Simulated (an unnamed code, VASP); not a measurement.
# Cross-check of SnO2 between VASP and the unnamed code, part 2 of 2

One calculation is typed for both programs; each brings its own data sets. How far apart do they land? The structure shown is the end of the unnamed-code relaxation below.

VASP 6.6.1 and the unnamed code.

So far. Step 3 (VASP: single point, PBEsol, pair 1): The run ends at a pressure of 1.61 GPa, with forces up to 0.026 eV/Å.

**6. VASP: single point, PBEsol, pair 2**

Level of this step: PBEsol; plane waves and PAW (Sn_d, O) (VASP).

The same cell, functional, mesh and smearing now go to VASP, with its own data sets.

INCAR

```
SYSTEM = SnO2
PREC = Accurate
ENCUT = 600
EDIFF = 1E-06
NELM = 120
ISMEAR = -1
SIGMA = 0.02
LREAL = .FALSE.
ALGO = Normal
GGA = PS
NBANDS = 32
LORBIT = 11
LWAVE = .FALSE.
LCHARG = .FALSE.
ISIF = 2
LASPH = .TRUE.
GGA_COMPAT = .FALSE.
EFERMI = MIDGAP
KPAR = 2
```

POSCAR

```
SnO2
1.0
    4.7510919249      0.0000000000      0.0000000000
    0.0000000000      4.7510919249      0.0000000000
    0.0000000000      0.0000000000      3.2434816800
Sn O
2 4
Direct
    0.0000000000      0.0000000000      0.0000000000
    0.5000000000      0.5000000000      0.5000000000
    0.3066137503      0.3066137503      0.0000000000
    0.1933862497      0.8066137503      0.5000000000
    0.6933862497      0.6933862497      0.0000000000
    0.8066137503      0.1933862497      0.5000000000
```

KPOINTS

```
Automatic mesh
0
Gamma
6 6 9
0 0 0
```

The projector-augmented-wave data sets are Sn_d and O (PBE family, release 64).

On the command line:

```bash
$ mpirun -np 2 vasp_std
```

Numbers of over 12 decimals in the logs are rounded to 6 here.

Output:

```text
[banner, memory and clock lines left out]
running    2 mpi-ranks, on    1 nodes
[...]
[... a notice as in an earlier step ...]

 LDA part: xc-table for (Slater+PW92), standard interpolation
 POSCAR, INCAR and KPOINTS ok, starting setup
[...]
entering main loop
       N       E                     dE             d eps       ncg     rms          rms(c)
DAV:   1     0.666003455738E+03    0.66600E+03   -0.28512E+04  3496   0.274E+03
DAV:   2     0.611299472630E+02   -0.60487E+03   -0.57961E+03  3456   0.716E+02
DAV:   3    -0.396830145650E+02   -0.10081E+03   -0.99373E+02  3696   0.231E+02
DAV:   4    -0.449779055158E+02   -0.52949E+01   -0.52676E+01  3848   0.576E+01
[...]
DAV:  12    -0.396744177574E+02   -0.24607E-05   -0.14972E-05  4264   0.261E-02    0.143E-02
DAV:  13    -0.396744143813E+02    0.33761E-05   -0.14151E-05  4120   0.516E-02    0.258E-03
DAV:  14    -0.396744145818E+02   -0.20051E-06   -0.72432E-07  2328   0.946E-03
   1 F= -.39674415E+02 E0= -.39674415E+02  d E =-.320095E-11
```

Hardware: 2 MPI ranks of AMD EPYC 7R43 (Zen 3), shared host.

From OUTCAR (step 6):

```text
  Total        0.2220002      0.2220002     -0.9650282      0.0000000      0.0000000      0.0000000
  in kB        4.8580907      4.8580907    -21.1179741      0.0000000      0.0000000      0.0000000
  external PRESSURE =      -3.8005976 kB  Pullay stress =       0.0000000 kB

 POSITION                                       TOTAL-FORCE (eV/Angst)
 -----------------------------------------------------------------------------------
      0.00000      0.00000      0.00000         0.000000     -0.000000      0.000000
      2.37555      2.37555      1.62174         0.000000     -0.000000      0.000000
      1.45675      1.45675      0.00000        -0.009895     -0.009895      0.000000
      0.91880      3.83230      1.62174         0.009895     -0.009895      0.000000
      3.29434      3.29434      0.00000         0.009895      0.009895     -0.000000
      3.83230      0.91880      1.62174        -0.009895      0.009895      0.000000
 -----------------------------------------------------------------------------------
    total drift:                               -0.000000      0.000000     -0.000000

  FREE ENERGIE OF THE ION-ELECTRON SYSTEM (eV)
  ---------------------------------------------------
  free  energy   TOTEN  =       -39.6744145818 eV

  energy  without entropy=      -39.6744145818  energy(sigma->0) =      -39.67441458

[... 1 part as in an earlier step ...]

[... 2 further parts left out ...]
[key lines of the parts left out:]
E-fermi :   6.1765
```

The run ends at a pressure of -0.38 GPa, with forces up to 0.014 eV/Å.

**7. Side by side**

The two programs side by side:

```
              quantity  unnamed  VASP  difference
        pressure (GPa)   -0.96  -0.38       -0.58
gap on the k mesh (eV)   0.856  0.851      +0.005
```

The largest component of a force difference here is 11 meV/Å. A gap on the mesh is an upper bound, since the band edges may lie between its points.

**8. The unnamed code: relaxation, PBEsol**

This run makes the geometry at which the two programs are then compared. The cell compared in this pair holds 72.42 Å³, against 73.21 Å³ for the pair before.

The structure compared here is the end of the unnamed-code relaxation.

input.yaml

```yaml
crystal:
  lattice:
    - [4.8043614775, 0.0, 0.0]
    - [0.0, 4.8043614775, 0.0]
    - [0.0, 0.0, 3.11502696]
  atoms:
    - { symbol: Sn, position: [0.0, 0.0, 0.0] }
    - { symbol: Sn, position: [0.5, 0.5, 0.5] }
    - { symbol: O, position: [0.3062986, 0.3062986, 0.0] }
    - { symbol: O, position: [0.1937014, 0.8062986, 0.5] }
    - { symbol: O, position: [0.6937014, 0.6937014, 0.0] }
    - { symbol: O, position: [0.8062986, 0.1937014, 0.5] }
kpoints:
  mp_grid: { grid: [6, 6, 9] }
scf:
  occupations: { method: fermi_dirac, width: 0.02 }
hamiltonian:
  xc: pbesol
  pseudopotentials: { kind: paw, paw: { folder: soft_1 }, xc_functional: pbe }
basis:
  ecutwfc: 600
output:
  forces: true
  stress: true
relax:
  f_tol: 0.005
  max_steps: 70
  cell: { stress_tol: 0.02, p_target: 0, fix: [c, alpha, beta, gamma] }
```

On the command line:

```bash
$ dft run input.yaml --threads 4 --pin off --max-ram 10240MiB --backend cpu --events-out ev --progress --plain --runs-dir out
```

Output:

```text
[...]
Crystal: 6 atoms, lattice volume = 71.901 Å³
Basis set: ecut = 600 eV, 2425 PW (Γ), exchange–correlation on 80×80×50 points (8 copies of the dense FFT grid, shifted against one another)
Bands: 32, of which v1, the nominal top of the filled ones, is band 26 counted from 1 (25 counted from 0)
Symmetry: 16 space group operations
[...]
k-points: 50 of 324
[...]
cell:  # Å, volume = 72.4227 Å³
    - [4.821769, 0, 0]
    - [0, 4.821769, 0]
    - [0, 0, 3.11502696]
  atoms:
    - { symbol: Sn, position: [0, 0, 0] }
    - { symbol: Sn, position: [0.5, 0.5, 0.500000] }
    - { symbol: O, position: [0.305143, 0.305143, 0] }
    - { symbol: O, position: [0.194857, 0.805143, 0.500000] }
    - { symbol: O, position: [0.694857, 0.694857, 0] }
    - { symbol: O, position: [0.805143, 0.194857, 0.500000] }
[key lines of the parts left out:]
SCF converged after 5 iterations
Free energy (F): -14143.186390 eV
Fermi energy:    9.803632 eV
P = ⅓ Tr σ = 3.2502 GPa (32.502 kbar)
```

Together with a second run for the bands (not shown), it took 13 s on 4 threads of Arm Neoverse V2, shared host.

**9. VASP: single point, PBEsol, pair 3**

The same cell, functional, mesh and smearing now go to VASP, with its own data sets.

INCAR is that of step 6.

POSCAR

```
SnO2
1.0
    4.8217690770      0.0000000000      0.0000000000
    0.0000000000      4.8217690770      0.0000000000
    0.0000000000      0.0000000000      3.1150269600
Sn O
2 4
Direct
    0.0000000000      0.0000000000      0.0000000000
    0.5000000000      0.5000000000      0.5000000000
    0.3051433406      0.3051433406      0.0000000000
    0.1948566594      0.8051433406      0.5000000000
    0.6948566594      0.6948566594      0.0000000000
    0.8051433406      0.1948566594      0.5000000000
```

KPOINTS is that of step 6.

On the command line:

```bash
$ mpirun -np 2 vasp_std
```

Output:

```text
[... set-up lines as in an earlier step ...]
 entering main loop
       N       E                     dE             d eps       ncg     rms          rms(c)
DAV:   1     0.675368181674E+03    0.67537E+03   -0.28504E+04  3536   0.277E+03
DAV:   2     0.590154093548E+02   -0.61635E+03   -0.59181E+03  3544   0.718E+02
DAV:   3    -0.397502199288E+02   -0.98766E+02   -0.97477E+02  3664   0.231E+02
DAV:   4    -0.449034982943E+02   -0.51533E+01   -0.51303E+01  3904   0.573E+01
[...]
DAV:  12    -0.396051423793E+02   -0.24607E-05   -0.13768E-05  4056   0.262E-02    0.123E-02
DAV:  13    -0.396051395684E+02    0.28109E-05   -0.11286E-05  4024   0.490E-02    0.199E-03
DAV:  14    -0.396051396112E+02   -0.42822E-07   -0.72504E-07  2368   0.809E-03
   1 F= -.39605140E+02 E0= -.39605140E+02  d E =-.438340E-14
```

From OUTCAR (step 9):

```text
  Total        0.2220719      0.2220719      4.8185911     -0.0000000      0.0000000      0.0000000
  in kB        4.9128062      4.9128062    106.5997116     -0.0000000      0.0000000      0.0000000
  external PRESSURE =      38.8084413 kB  Pullay stress =       0.0000000 kB

 POSITION                                       TOTAL-FORCE (eV/Angst)
 -----------------------------------------------------------------------------------
      0.00000      0.00000      0.00000         0.000000     -0.000000     -0.000000
      2.41088      2.41088      1.55751         0.000000     -0.000000     -0.000000
      1.47133      1.47133      0.00000        -0.020094     -0.020094     -0.000000
      0.93955      3.88222      1.55751         0.020094     -0.020094     -0.000000
      3.35044      3.35044      0.00000         0.020094      0.020094      0.000000
      3.88222      0.93955      1.55751        -0.020094      0.020094     -0.000000
 -----------------------------------------------------------------------------------
    total drift:                               -0.000000      0.000000     -0.000000

  FREE ENERGIE OF THE ION-ELECTRON SYSTEM (eV)
  ---------------------------------------------------
  free  energy   TOTEN  =       -39.6051396112 eV

  energy  without entropy=      -39.6051396112  energy(sigma->0) =      -39.60513961

[... 1 part as in an earlier step ...]

[... 2 further parts left out ...]
[key lines of the parts left out:]
E-fermi :   6.4254
```

The run ends at a pressure of 3.88 GPa, with forces up to 0.028 eV/Å.

**10. Differences**

Both answers:

```
              quantity  unnamed  VASP  difference
        pressure (GPa)    3.25   3.88       -0.63
gap on the k mesh (eV)   1.131  1.125      +0.005
```

The largest component of a force difference here is 23 meV/Å. A gap on the mesh is an upper bound, since the band edges may lie between its points.

**11. Results**

```json
{
  "difference in gap on the k mesh (single point, PBEsol, pair 1)": "0.0051 eV",
  "r.m.s. force difference (single point, PBEsol, pair 1)": "11 meV/Å",
  "difference in pressure (single point, PBEsol, pair 1)": "-0.60 GPa",
  "difference in gap on the k mesh (single point, PBEsol, pair 2)": "0.0050 eV",
  "r.m.s. force difference (single point, PBEsol, pair 2)": "7.5 meV/Å",
  "difference in pressure (single point, PBEsol, pair 2)": "-0.58 GPa",
  "r.m.s. force difference (single point, PBEsol, pair 3)": "15 meV/Å",
  "difference in pressure (single point, PBEsol, pair 3)": "-0.63 GPa"
}
```

**Reading.** The r.m.s. force difference is 15 meV/Å (single point, PBEsol, pair 3), beyond the 12 meV/Å picked in this series as the mark of a large difference. What causes the difference of the single point, PBEsol, pair 3 pair stays open here. 3 further pairs of this series are not shown here. Such differences can come from data sets, numerical settings and the points named under the comparisons, not from the functional's error against experiment.

[Lines on the potential files, build, host, timing and source positions are cut from VASP's logs without a mark.]

[Logs are printed without paths, hosts, clocks, repeated set-up lines and the standing remarks that a program may print on its own settings, such as how far it seeks lower states.]

[Hosts, paths, dates, database ids (printed as entryN), source tags and the programs' standing remarks are cut or masked in the printed files.]

[VASP runs that did not converge can be left out without a line of their own.]
